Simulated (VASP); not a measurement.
The cell holds one Fe (bcc) (100) slab, with vacuum along c, ions free to move until forces fall under 0.03 eV/Å, no reconstruction beyond this cell, dipole correction on.

Data:

```
CELL_PARAMETERS angstrom
      2.83373     0.00000     0.00000
      0.00000     2.83373     0.00000
      0.00000     0.00000    26.14537
ATOMIC_POSITIONS crystal
  Fe 0.50000 0.00000 0.30929
  Fe 0.00000 0.50000 0.36220
  Fe 0.50000 0.00000 0.41816
  Fe 0.00000 0.50000 0.47290
  Fe 0.50000 0.00000 0.52710
  Fe 0.00000 0.50000 0.58184
  Fe 0.50000 0.00000 0.63780
  Fe 0.00000 0.50000 0.69071
```
Starting moments (μB, in the order of the record's atoms Fe Fe Fe Fe Fe Fe Fe Fe): 2.5 2.5 2.5 2.5 2.5 2.5 2.5 2.5.

Method: PBE GGA, VASP's PBE PAW potentials (set 64) (plane waves; VASP 6.6.1). Run with 400 eV cut-off, 10×10×1 Γ-centred mesh, first-order Methfessel-Paxton smearing of 0.10 eV, potentials Fe.

Slab and bulk use different k-meshes, so the surface energy is good to a few per cent at best.

Task: Predict its surface energy, work function, band gap (on the k-mesh), cell moment.

Result: 
```
Quantity                                                    Result
------------------------  ----------------------------------------
surface energy                                           2.53 J/m²
work function                                              3.91 eV
band gap (on the k-mesh)  none (metal, semimetal or under 0.01 eV)
cell moment                                               20.27 μB
```

Measured: work function 4.75 eV (computed value off by -0.84 eV), as given by Richard Tran et al., Surface Science (2019), arXiv:1902.07811.

The cell is a thin slab with vacuum, built from Fe (bcc): (100) face.
